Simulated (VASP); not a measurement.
# ZrGe2S in VASP: a series of runs, part 3 of 3

VASP 6.6.1.

**5. Density of states, LDA+U**

Contents of POSCAR:

```
ZrGe2S
1.0
    3.6260000000      0.0000000000      0.0000000000
    0.0000000000      3.6260000000      0.0000000000
    0.0000000000      0.0000000000     23.0190000000
Ge Zr S
4 2 2
Direct
    0.0000000000      0.0000000000      0.3258178027
    0.5000000000      0.5000000000      0.3258178027
    0.0000000000      0.0000000000      0.6741821973
    0.5000000000      0.5000000000      0.6741821973
    0.0000000000      0.5000000000      0.4219663756
    0.5000000000      0.0000000000      0.5780336244
    0.5000000000      0.0000000000      0.4574995439
    0.0000000000      0.5000000000      0.5425004561
```

Contents of INCAR.step1:

```
SYSTEM = ZrGe2S
ALGO     = Normal         ! electronic algorithm
DIPOL    = 0.5 0.5 0.500
EDIFF    = 1E-7           ! SCF threshold, eV
ENCUT    = 520            ! plane-wave cutoff, eV
GGA      = CA             ! functional
IDIPOL   = 3            
ISIF     = 2              ! what is computed and relaxed
ISMEAR   = -1             ! smearing method
LASPH    = .TRUE.         ! aspherical terms in the spheres
LCHARG   = .TRUE.         ! write CHGCAR
LDAU     = .TRUE.         ! DFT+U
LDAUJ    = 0 0 0        
LDAUL    = -1 2 -1        ! shell
LDAUPRINT= 1            
LDAUTYPE = 2            
LDAUU    = 0 3 0          ! U, eV
LDIPOL   = .TRUE.       
LMAXMIX  = 4              ! l up to which the mixer works
LREAL    = .FALSE.        ! projectors in reciprocal space
LWAVE    = .FALSE.        ! write WAVECAR
NBANDS   = 56             ! bands
NELM     = 60             ! most SCF steps
PREC     = Accurate       ! precision mode
SIGMA    = 0.05           ! smearing width, eV
```

Contents of KPOINTS.step1:

```
k-points
0
G
  5 5 1
  0 0 0
```

Contents of INCAR.step2:

```
SYSTEM = ZrGe2S
ALGO     = Normal         ! electronic algorithm
DIPOL    = 0.5 0.5 0.500
EDIFF    = 1E-7           ! SCF threshold, eV
ENCUT    = 520            ! plane-wave cutoff, eV
GGA      = CA             ! functional
ICHARG   = 11             ! starting density
IDIPOL   = 3            
ISIF     = 2              ! what is computed and relaxed
ISMEAR   = 0              ! smearing method
LASPH    = .TRUE.         ! aspherical terms in the spheres
LCHARG   = .FALSE.        ! write CHGCAR
LDAU     = .TRUE.         ! DFT+U
LDAUJ    = 0 0 0        
LDAUL    = -1 2 -1        ! shell
LDAUPRINT= 1            
LDAUTYPE = 2            
LDAUU    = 0 3 0          ! U, eV
LDIPOL   = .TRUE.       
LMAXMIX  = 4              ! l up to which the mixer works
LORBIT   = 11             ! projections on sites
LREAL    = .FALSE.        ! projectors in reciprocal space
LWAVE    = .FALSE.        ! write WAVECAR
NBANDS   = 56             ! bands
NEDOS    = 2001           ! points of the DOS
NELM     = 60             ! most SCF steps
PREC     = Accurate       ! precision mode
SIGMA    = 0.05           ! smearing width, eV
```

Contents of KPOINTS.step2:

```
k-points
0
G
  8 8 1
  0 0 0
```

Launch:

```sh
cat potpaw_LDA.64/Ge_d/POTCAR potpaw_LDA.64/Zr_sv/POTCAR potpaw_LDA.64/S/POTCAR > POTCAR
cp INCAR.step1 INCAR
cp KPOINTS.step1 KPOINTS
mpirun -np 1 vasp_std > vasp.out
cp INCAR.step2 INCAR
cp KPOINTS.step2 KPOINTS
mpirun -np 1 vasp_std > vasp.out
```

Wall time 4 min (1 thread of AMD EPYC 9R45 (Zen 5), shared host); peak memory 0.35 GiB.

It converged, with:

| Item | Value |
| --- | --- |
| Valence electrons inside the program's atomic spheres | Ge 12.40; Zr 9.60; S 3.76 |

Levels at points of the mesh, in eV from the Fermi level:
```tsv
k point	band 44	band 45	band 46	band 47	band 48	band 49
(0.00, 0.00, 0.00)	-1.62	-1.62	-1.12	-0.32	0.04	1.59
(0.50, 0.00, 0.00)	-0.29	0.32	0.32	1.63	1.63	1.91
(0.50, 0.50, 0.00)	-3.24	-0.39	-0.39	-0.31	-0.31	3.02
```

States per cell in windows of 0.5 eV (zero at the Fermi level; states under -8 eV left out):
| from (eV) | total | Zr5_d | Zr6_d | S7_p | S8_p | Ge1_p | Ge2_p |
| --- | --- | --- | --- | --- | --- | --- | --- |
| -8.0 | 1.05 | 0.01 | 0.01 | 0.00 | 0.00 | 0.03 | 0.03 |
| -7.5 | 0.82 | 0.01 | 0.01 | 0.00 | 0.00 | 0.02 | 0.02 |
| -7.0 | 0.25 | 0.00 | 0.00 | 0.00 | 0.00 | 0.00 | 0.00 |
| -6.5 | 0.08 | 0.00 | 0.00 | 0.01 | 0.01 | 0.00 | 0.00 |
| -6.0 | 3.06 | 0.08 | 0.08 | 0.35 | 0.35 | 0.04 | 0.04 |
| -5.5 | 1.26 | 0.04 | 0.04 | 0.19 | 0.19 | 0.01 | 0.01 |
| -5.0 | 1.09 | 0.03 | 0.03 | 0.12 | 0.12 | 0.04 | 0.04 |
| -4.5 | 2.67 | 0.11 | 0.11 | 0.32 | 0.32 | 0.07 | 0.07 |
| -4.0 | 2.39 | 0.13 | 0.13 | 0.38 | 0.38 | 0.05 | 0.05 |
| -3.5 | 2.36 | 0.10 | 0.10 | 0.39 | 0.39 | 0.05 | 0.05 |
| -3.0 | 2.37 | 0.11 | 0.11 | 0.29 | 0.29 | 0.09 | 0.09 |
| -2.5 | 1.60 | 0.07 | 0.07 | 0.09 | 0.09 | 0.13 | 0.13 |
| -2.0 | 1.34 | 0.08 | 0.08 | 0.04 | 0.04 | 0.11 | 0.11 |
| -1.5 | 2.29 | 0.15 | 0.15 | 0.11 | 0.11 | 0.17 | 0.17 |
| -1.0 | 1.76 | 0.14 | 0.14 | 0.06 | 0.06 | 0.12 | 0.12 |
| -0.5 | 3.17 | 0.30 | 0.30 | 0.06 | 0.06 | 0.21 | 0.21 |
| 0.0 | 1.80 | 0.22 | 0.22 | 0.03 | 0.03 | 0.11 | 0.11 |
| 0.5 | 0.88 | 0.10 | 0.10 | 0.01 | 0.01 | 0.04 | 0.04 |
| 1.0 | 0.99 | 0.13 | 0.13 | 0.02 | 0.02 | 0.05 | 0.05 |
| 1.5 | 2.33 | 0.54 | 0.54 | 0.04 | 0.04 | 0.05 | 0.05 |
| 2.0 | 2.45 | 0.59 | 0.59 | 0.04 | 0.04 | 0.06 | 0.06 |
| 2.5 | 3.30 | 0.76 | 0.76 | 0.04 | 0.04 | 0.07 | 0.07 |
| 3.0 | 2.90 | 0.68 | 0.68 | 0.06 | 0.06 | 0.08 | 0.08 |
| 3.5 | 3.33 | 0.82 | 0.82 | 0.11 | 0.11 | 0.07 | 0.07 |
| 4.0 | 1.58 | 0.32 | 0.32 | 0.07 | 0.07 | 0.05 | 0.05 |
| 4.5 | 0.32 | 0.04 | 0.04 | 0.01 | 0.01 | 0.01 | 0.01 |
| 5.0 | 0.24 | 0.05 | 0.05 | 0.01 | 0.01 | 0.00 | 0.00 |
| 5.5 | 0.00 | 0.00 | 0.00 | 0.00 | 0.00 | 0.00 | 0.00 |
| 6.0 | 0.00 | 0.00 | 0.00 | 0.00 | 0.00 | 0.00 | 0.00 |
| 6.5 | 0.00 | 0.00 | 0.00 | 0.00 | 0.00 | 0.00 | 0.00 |

Eigenvalues of the final occupation matrices:
```csv
site,spin,trace,eigenvalues
site 5 d,1,0.75,0.13 0.13 0.15 0.17 0.17
site 5 d,2,0.75,0.13 0.13 0.15 0.17 0.17
site 6 d,1,0.75,0.13 0.13 0.15 0.17 0.17
site 6 d,2,0.75,0.13 0.13 0.15 0.17 0.17
```

Caveat: U without spin polarisation on a metal has little footing.

**6. Density of states, LDA+U**

POSCAR is that of step 5.

Changes to INCAR.step1 since step 5:

```diff
@@ -16,3 +16,3 @@
 LDAUTYPE = 2            
-LDAUU    = 0 3 0          ! U, eV
+LDAUU    = 0 4 0          ! U, eV
 LDIPOL   = .TRUE.
```

KPOINTS.step1 is that of step 5.

Changes to INCAR.step2 since step 5:

```diff
@@ -17,3 +17,3 @@
 LDAUTYPE = 2            
-LDAUU    = 0 3 0          ! U, eV
+LDAUU    = 0 4 0          ! U, eV
 LDIPOL   = .TRUE.
```

KPOINTS.step2 is that of step 5.

Potentials or basis: VASP PAW LDA potentials, release 64 (Ge_d, Zr_sv, S).

Launch:

```sh
cat potpaw_LDA.64/Ge_d/POTCAR potpaw_LDA.64/Zr_sv/POTCAR potpaw_LDA.64/S/POTCAR > POTCAR
cp INCAR.step1 INCAR
cp KPOINTS.step1 KPOINTS
mpirun -np 1 vasp_std > vasp.out
cp INCAR.step2 INCAR
cp KPOINTS.step2 KPOINTS
mpirun -np 1 vasp_std > vasp.out
```

Run time: 4.1 min. Hardware: 1 thread of AMD EPYC 9R45 (Zen 5), shared host; peak memory 0.35 GiB.

Results (log left out):

```
Valence electrons inside the program's atomic spheres : Ge 12.41; Zr 9.56; S 3.77
```

Levels at points of the mesh, in eV from the Fermi level:
```tsv
k point	band 43	band 44	band 45	band 46	band 47	band 48	band 49	band 50
(0.00, 0.00, 0.00)	-1.65	-1.63	-1.63	-1.17	-0.33	0.04	1.63	1.85
(0.50, 0.00, 0.00)	-0.32	-0.32	0.34	0.34	1.64	1.64	1.90	1.90
(0.50, 0.50, 0.00)	-3.28	-3.28	-0.40	-0.40	-0.31	-0.31	3.08	3.08
```

States per cell in windows of 1 eV (zero at the Fermi level; states under -8 eV left out):
| from (eV) | total | Zr5_d | Zr6_d | S7_p | S8_p | Ge1_p | Ge2_p |
| --- | --- | --- | --- | --- | --- | --- | --- |
| -8.0 | 1.88 | 0.02 | 0.02 | 0.01 | 0.01 | 0.05 | 0.05 |
| -7.0 | 0.56 | 0.01 | 0.01 | 0.03 | 0.03 | 0.01 | 0.01 |
| -6.0 | 4.10 | 0.12 | 0.12 | 0.52 | 0.52 | 0.05 | 0.05 |
| -5.0 | 4.08 | 0.15 | 0.15 | 0.49 | 0.49 | 0.11 | 0.11 |
| -4.0 | 4.99 | 0.23 | 0.23 | 0.81 | 0.81 | 0.11 | 0.11 |
| -3.0 | 3.41 | 0.15 | 0.15 | 0.31 | 0.31 | 0.20 | 0.20 |
| -2.0 | 3.88 | 0.23 | 0.23 | 0.17 | 0.17 | 0.29 | 0.29 |
| -1.0 | 4.71 | 0.42 | 0.42 | 0.09 | 0.09 | 0.32 | 0.32 |
| 0.0 | 2.66 | 0.31 | 0.31 | 0.04 | 0.04 | 0.15 | 0.15 |
| 1.0 | 3.04 | 0.59 | 0.59 | 0.05 | 0.05 | 0.09 | 0.09 |
| 2.0 | 5.78 | 1.34 | 1.34 | 0.07 | 0.07 | 0.13 | 0.13 |
| 3.0 | 6.33 | 1.49 | 1.49 | 0.16 | 0.16 | 0.15 | 0.15 |
| 4.0 | 2.13 | 0.41 | 0.41 | 0.09 | 0.09 | 0.06 | 0.06 |
| 5.0 | 0.14 | 0.02 | 0.02 | 0.01 | 0.01 | 0.00 | 0.00 |
| 6.0 | 0.00 | 0.00 | 0.00 | 0.00 | 0.00 | 0.00 | 0.00 |

Eigenvalues of the final occupation matrices:
```
    site  spin  trace               eigenvalues
site 5 d     1   0.73  0.12 0.12 0.15 0.17 0.17
site 5 d     2   0.73  0.12 0.12 0.15 0.17 0.17
site 6 d     1   0.73  0.12 0.12 0.15 0.17 0.17
site 6 d     2   0.73  0.12 0.12 0.15 0.17 0.17
```

Caveat: U without spin polarisation on a metal has little footing.
